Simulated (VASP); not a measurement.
Here is a VASP 6.6.1 calculation.

File INCAR:

```
SYSTEM = YHg
ALGO = Normal
EDIFF = 1E-6
ENCUT = 520
GGA = PS
ISIF = 2
ISMEAR = -1
LASPH = .TRUE.
LCHARG = .FALSE.
LREAL = .FALSE.
LWAVE = .FALSE.
NBANDS = 18
NELM = 60
PREC = Accurate
SIGMA = 0.15
```

The input KPOINTS:

```
k-points
0
G
  8 8 8
  0 0 0
```

The input POSCAR:

```
YHg
1.0
    3.7284266061      0.0000000000      0.0000000000
    0.0000000000      3.7284266061      0.0000000000
    0.0000000000      0.0000000000      3.7284266061
Y Hg
1 1
Direct
    0.5000000000      0.5000000000      0.5000000000
    0.0000000000      0.0000000000      0.0000000000
```

Potentials or basis: VASP PAW PBE potentials, release 64 (Y_sv, Hg).

Launch:

```sh
$ cat potpaw_PBE.64/Y_sv/POTCAR potpaw_PBE.64/Hg/POTCAR > POTCAR
$ mpirun -np 1 vasp_std > vasp.out
```

Problem. What does it give for the band gap on the k mesh?

Solution. Zero (an odd number of electrons rules out a gap without spin polarisation).

Problem. What does it give for the pressure?

Solution. -3.4 GPa.

Caveat: the cell stands under tension; the PAW data sets were made with another functional, which shifts forces and pressure a little; spin-orbit coupling is left out, which moves the levels of the heavy elements.

Cost: the PBEsol single point behind this (2 atoms in its input) took 33 s of wall time on one MPI rank of Intel Xeon 8259CL. The host was shared, so the time is rough.
